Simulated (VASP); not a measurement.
# LaAg3 (Fm-3m) in VASP: single point with PBEsol

Aim: the single point of LaAg3 with PBEsol.

Program: VASP 6.6.1. These are calculated values, not measurements. Logs are shortened: lines on timing, memory, paths and dates and some standing lists are left out, and cuts for length are marked.

## 1. The cell of the first run

It takes space group Fm-3m (No. 225, cubic). The conventional cell has a = 7.042 Å, b = 7.042 Å, c = 7.042 Å, α = 90.00°, β = 90.00°, γ = 90.00°. La (site symmetry m-3m) has 14 Ag at 3.05 to 3.52 Å within 4.0 Å. Within 4.0 Å of Ag (site symmetry -43m) lie 4 La at 3.05 Å and 10 Ag at 3.05 to 3.52 Å. Ag (site symmetry m-3m) has 8 Ag at 3.05 Å and 6 La at 3.52 Å within 4.0 Å.

## 2. Single point, PBEsol

Input file INCAR:

```
PREC     = Accurate       # precision mode
ENCUT    = 500            # plane-wave cutoff, eV
EDIFF    = 1E-6           # SCF threshold, eV
ISMEAR   = 0              # smearing method
SIGMA    = 0.1            # smearing width, eV
LREAL    = F              # projectors in reciprocal space
LASPH    = T              # aspherical terms in the spheres
NELM     = 200            # most SCF steps
ALGO     = Normal         # electronic algorithm
ISIF     = 2              # what is computed and relaxed
LWAVE    = F              # write WAVECAR
LCHARG   = F              # write CHGCAR
GGA      = PS             # functional
NBANDS   = 30             # bands
GGA_COMPAT= F            
LMAXMIX  = 6              # l up to which the mixer works
```

Input file KPOINTS:

```
Automatic mesh
0
Gamma
  6 6 6
```

Input file POSCAR:

```
LaAg3
1.0
    0.0000000000      3.5211605229      3.5211605229
    3.5211605229      0.0000000000      3.5211605229
    3.5211605229      3.5211605229      0.0000000000
La Ag
1 3
Direct
    0.0000000000      0.0000000000      0.0000000000
    0.2500000000      0.2500000000      0.2500000000
    0.7500000000      0.7500000000      0.7500000000
    0.5000000000      0.5000000000      0.5000000000
```

Potentials or basis: VASP PAW PBE potentials, release 64 (La, Ag).

The run is started by

```
cat potpaw_PBE.64/La/POTCAR potpaw_PBE.64/Ag/POTCAR > POTCAR
mpirun -np 1 vasp_std > vasp.out
```

OUTCAR:

```text
PREC = Accurate
   ENCUT = 500
   EDIFF = 1E-6
   ISMEAR = 0
   LREAL = F
   LASPH = T
   NELM = 200
   ISIF = 2
   GGA = PS

 ion  position               nearest neighbor table
   1  0.000  0.000  0.000-   3 3.05   3 3.05   3 3.05   2 3.05   2 3.05   2 3.05   3 3.05   2 3.05
                             4 3.52   4 3.52   4 3.52   4 3.52   4 3.52   4 3.52
   2  0.250  0.250  0.250-   1 3.05   1 3.05   1 3.05   4 3.05   4 3.05   4 3.05   4 3.05   1 3.05
                             3 3.52   3 3.52   3 3.52   3 3.52   3 3.52   3 3.52
   3  0.750  0.750  0.750-   4 3.05   4 3.05   4 3.05   1 3.05   1 3.05   1 3.05   4 3.05   1 3.05
                             2 3.52   2 3.52   2 3.52   2 3.52   2 3.52   2 3.52
   4  0.500  0.500  0.500-   2 3.05   2 3.05   2 3.05   3 3.05   3 3.05   3 3.05   3 3.05   2 3.05
                             1 3.52   1 3.52   1 3.52   1 3.52   1 3.52   1 3.52

  LATTYP: Found a face centered cubic cell.
 ALAT       =     7.0423210458

  Lattice vectors:

 A1 = (   0.0000000000,   3.5211605229,   3.5211605229)
 A2 = (   3.5211605229,   0.0000000000,   3.5211605229)
 A3 = (   3.5211605229,   3.5211605229,   0.0000000000)

Analysis of symmetry for initial positions (statically):
=====================================================================
 Subroutine PRICEL returns:
 Original cell was already a primitive cell.

 Routine SETGRP: Setting up the symmetry group for a
 face centered cubic supercell.

 Subroutine GETGRP returns: Found 48 space group operations
 (whereof 48 operations were pure point group operations)
 out of a pool of 48 trial point group operations.

The static configuration has the point symmetry O_h .

Analysis of symmetry for dynamics (positions and initial velocities):
=====================================================================
 Subroutine PRICEL returns:
 Original cell was already a primitive cell.

 Routine SETGRP: Setting up the symmetry group for a
 face centered cubic supercell.

 Subroutine GETGRP returns: Found 48 space group operations
 (whereof 48 operations were pure point group operations)
 out of a pool of 48 trial point group operations.

The dynamic configuration has the point symmetry O_h .

 Subroutine INISYM returns: Found 48 space group operations
 (whereof 48 operations are pure point group operations),
 and found     1 'primitive' translations

----------------------------------------------------------------------------------------

                                     Primitive cell

  volume of cell :      87.3147

  direct lattice vectors                    reciprocal lattice vectors
     0.000000000  3.521160523  3.521160523    -0.141998638  0.141998638  0.141998638
     3.521160523  0.000000000  3.521160523     0.141998638 -0.141998638  0.141998638
     3.521160523  3.521160523  0.000000000     0.141998638  0.141998638 -0.141998638

  length of vectors
     4.979672967  4.979672967  4.979672967     0.245948856  0.245948856  0.245948856

  position of ions in fractional coordinates (direct lattice)
     0.000000000  0.000000000  0.000000000
     0.250000000  0.250000000  0.250000000
     0.750000000  0.750000000  0.750000000
     0.500000000  0.500000000  0.500000000

  ion indices of the primitive-cell ions
   primitive index   ion index
                 1           1
                 2           2
                 3           3
                 4           4

----------------------------------------------------------------------------------------

 KPOINTS: Automatic mesh

Automatic generation of k-mesh.
 Grid dimensions read from file:
 generate k-points for:    6    6    6

 Generating k-lattice:

  Cartesian coordinates                     Fractional coordinates (reciprocal lattice)
    -0.023666440  0.023666440  0.023666440     0.166666667  0.000000000  0.000000000
     0.023666440 -0.023666440  0.023666440     0.000000000  0.166666667  0.000000000
     0.023666440  0.023666440 -0.023666440     0.000000000  0.000000000  0.166666667

  Length of vectors
     0.040991476  0.040991476  0.040991476

  Shift w.r.t. Gamma in fractional coordinates (k-lattice)
     0.000000000  0.000000000  0.000000000

 Subroutine IBZKPT returns following result:
 ===========================================

 Found     16 irreducible k-points:

 Following reciprocal coordinates:
            Coordinates               Weight
  0.000000  0.000000  0.000000      1.000000
  0.166667  0.000000  0.000000      8.000000
  0.333333  0.000000  0.000000      8.000000
  0.500000  0.000000  0.000000      4.000000
  0.166667  0.166667  0.000000      6.000000
  0.333333  0.166667  0.000000     24.000000
[... 8 lines left out ...]
 -0.333333  0.333333  0.166667     24.000000
 -0.333333  0.500000  0.166667     12.000000
   k-points           NKPTS =     16   k-points in BZ     NKDIM =     16   number of bands    NBANDS=     30
   number of dos      NEDOS =    301   number of ions     NIONS =      4
   total plane-waves  NPLWV =  46656
   dimension x,y,z NGX =    36 NGY =   36 NGZ =   36
   dimension x,y,z NGXF=    72 NGYF=   72 NGZF=   72
   ions per type =               1   3
   NGX,Y,Z   is equivalent  to a cutoff of  12.02, 12.02, 12.02 a.u.
   NGXF,Y,Z  is equivalent  to a cutoff of  24.04, 24.04, 24.04 a.u.
 SYSTEM =  unknown system
   PREC   = accura    normal or accurate (medium, high low for compatibility)
   ISTART =      0    job   : 0-new  1-cont  2-samecut
   ICHARG =      2    charge: 1-file 2-atom 10-const
   ISPIN  =      1    spin polarized calculation?
   LNONCOLLINEAR =      F non collinear calculations
   LSORBIT =      F    spin-orbit coupling
   LASPH  =      T    aspherical Exc in radial PAW
   ENCUT  =  500.0 eV  36.75 Ry    6.06 a.u.   9.08  9.08  9.08*2*pi/ulx,y,z
   NELM   =    200;   NELMIN=  2; NELMDL= -5     # of ELM steps
   EDIFF  = 0.1E-05   stopping-criterion for ELM
   LREAL  =      F    real-space projection
   EDIFFG = 0.1E-04   stopping-criterion for IOM
   NSW    =      0    number of steps for IOM
   IBRION =     -1    ionic relax: 0-MD 1-quasi-New 2-CG
   NFREE  =      0    steps in history (QN), initial steepest desc. (CG)
   ISIF   =      2    stress and relaxation
   ISYM   =      2    0-nonsym 1-usesym 2-fastsym
   POTIM  = 0.5000    time-step for ionic-motion
   TEBEG  =    0.0;   TEEND  =   0.0 temperature during run
   PSTRESS=    0.0 pullay stress
   NELECT =      44.0000    total number of electrons
   NUPDOWN=      -1.0000    fix difference up-down
   EMIN   =  10.00;   EMAX   =-10.00  energy-range for DOS
   EFERMI =   0.00;   METHOD = LEGACY
   ISMEAR =     0;   SIGMA  =   0.10  broadening in eV -4-tet -1-fermi 0-gaus
   EFERMI_NEDOS =   21; number of points for ismear=-14 and -15
   IALGO  =     38    algorithm
   IMIX   =      4    mixing-type and parameters
     AMIX     =   0.40;   BMIX     =  1.00
     AMIX_MAG =   1.60;   BMIX_MAG =  1.00
  volume/ion in A,a.u.               =      21.83       147.31
  Fermi-wavevector in a.u.,A,eV,Ry     =   1.302756  2.461853 23.091459  1.697174
  Thomas-Fermi vector in A             =   2.433804
   LORBIT       =      0    0 simple, 1 ext, 2 COOP (PROOUT), +10 PAW based schemes
   GGA     = PS    functional components
   LHFCALC =     F    Hartree Fock is set to
   AEXX    =    0.0000 exact exchange contribution
   IVDW    =     0    specifies the selected vdW correction
   LEPSILON=     F    determine dielectric tensor
   LRPA    =     F    only Hartree local field effects (RPA)
 non-spin polarized calculation
 Gauss-broadening in eV      SIGMA  =   0.10
  energy-cutoff  :      500.00
  volume of cell :       87.31
 maximum number of plane-waves:      2252
   NGX = 19   NGY = 19   NGZ = 19

 number of electron      43.9999993 magnetization

 Free energy of the ion-electron system (eV)
  ---------------------------------------------------
  ext. energy  EPLUGINS =         0.00000000
  ---------------------------------------------------
  free energy    TOTEN  =       -15.87754277 eV

  energy without entropy =      -15.86426369  energy(sigma->0) =      -15.87090323

 E-fermi :   8.1814     XC(G=0): -11.3412

 val. band max:        8.1707434434   @ k =   0.3333   0.1667   0.0000
 cond. band min:       8.2622785524   @ k =   0.3333   0.1667   0.0000
 fundamental gap:      0.0915351090
 Fermi energy:         8.1813944761

 k-point     1 :       0.0000    0.0000    0.0000
  band No.  band energies     occupation
      1     -24.5221      2.00000
      2      -8.3087      2.00000
      3      -8.3087      2.00000
      4      -8.3087      2.00000
      5       1.8815      2.00000
      6       2.4045      2.00000
[... 22 lines left out ...]
     29      10.3121      0.00000
     30      10.3121      0.00000

 k-point     2 :       0.1667    0.0000    0.0000
  band No.  band energies     occupation
      1     -24.5203      2.00000
      2      -8.3393      2.00000
      3      -8.3115      2.00000
      4      -8.3115      2.00000
      5       2.2322      2.00000
      6       2.5263      2.00000
[... 22 lines left out ...]
     29      10.3368      0.00000
     30      10.3368      0.00000

 k-point     3 :       0.3333    0.0000    0.0000
  band No.  band energies     occupation
      1     -24.5169      2.00000
      2      -8.3981      2.00000
      3      -8.3171      2.00000
      4      -8.3171      2.00000
      5       2.7819      2.00000
      6       2.8254      2.00000
[... 22 lines left out ...]
     29      10.3794      0.00000
     30      10.3794      0.00000

 k-point     4 :       0.5000    0.0000    0.0000
  band No.  band energies     occupation
      1     -24.5151      2.00000
      2      -8.4264      2.00000
      3      -8.3199      2.00000
      4      -8.3199      2.00000
      5       2.8653      2.00000
      6       2.9877      2.00000
[... 352 lines left out ...]
     29      10.3487      0.00000
     30      10.3961      0.00000

 k-point    15 :      -0.3333    0.3333    0.1667
  band No.  band energies     occupation
      1     -24.5136      2.00000
      2      -8.3934      2.00000
      3      -8.3640      2.00000
      4      -8.3283      2.00000
      5       2.6744      2.00000
      6       2.7832      2.00000
[... 22 lines left out ...]
     29      10.3368      0.00000
     30      10.3502      0.00000

 k-point    16 :      -0.3333    0.5000    0.1667
  band No.  band energies     occupation
      1     -24.5130      2.00000
      2      -8.4032      2.00000
      3      -8.3537      2.00000
      4      -8.3333      2.00000
      5       2.5706      2.00000
      6       2.5920      2.00000
[... 22 lines left out ...]
     29      10.3077      0.00000
     30      10.3874      0.00000

------------------------ aborting loop because EDIFF is reached ----------------------------------------

  FORCE on cell =-STRESS in cart. coord.  units (eV):
  Direction    XX          YY          ZZ          XY          YZ          ZX
  --------------------------------------------------------------------------------------
  -------------------------------------------------------------------------------------
  Total       -0.0568773     -0.0568773     -0.0568773     -0.0000000      0.0000000     -0.0000000
  in kB       -1.0436667     -1.0436667     -1.0436667     -0.0000000      0.0000000     -0.0000000
  external PRESSURE =      -1.0436667 kB  Pullay stress =       0.0000000 kB

 VOLUME and BASIS-vectors are now :
 -----------------------------------------------------------------------------
  energy-cutoff  :      500.00
  volume of cell :       87.31
      direct lattice vectors                 reciprocal lattice vectors
     0.000000000  3.521160523  3.521160523    -0.141998638  0.141998638  0.141998638
     3.521160523  0.000000000  3.521160523     0.141998638 -0.141998638  0.141998638
     3.521160523  3.521160523  0.000000000     0.141998638  0.141998638 -0.141998638

 POSITION                                       TOTAL-FORCE (eV/Angst)
 -----------------------------------------------------------------------------------
      0.00000      0.00000      0.00000        -0.000000      0.000000     -0.000000
      1.76058      1.76058      1.76058        -0.000000     -0.000000     -0.000000
      5.28174      5.28174      5.28174         0.000000      0.000000      0.000000
      3.52116      3.52116      3.52116        -0.000000      0.000000     -0.000000
 -----------------------------------------------------------------------------------
    total drift:                                0.000000      0.000000      0.000000

  FREE ENERGIE OF THE ION-ELECTRON SYSTEM (eV)
  ---------------------------------------------------
  free  energy   TOTEN  =       -15.8775427684 eV

  energy  without entropy=      -15.8642636911  energy(sigma->0) =      -15.87090323
```

Run time: 61 s. Hardware: 1 thread of Intel Xeon (Emerald Rapids), shared host; peak memory 0.23 GiB.

Results:

| Quantity | Value |
| --- | --- |
| Free energy | -15.8775 eV |
| Pressure | -0.1 GPa |
| Band gap on the k mesh | zero (bands 22 and 23 overlap by 0.96 eV) |

Caveat: the PAW data sets were made with another functional, which shifts forces and pressure a little; spin-orbit coupling is left out, which moves the levels of the heavy elements.

The gap in the log of VASP goes by the Fermi energy; the results here count the filled bands.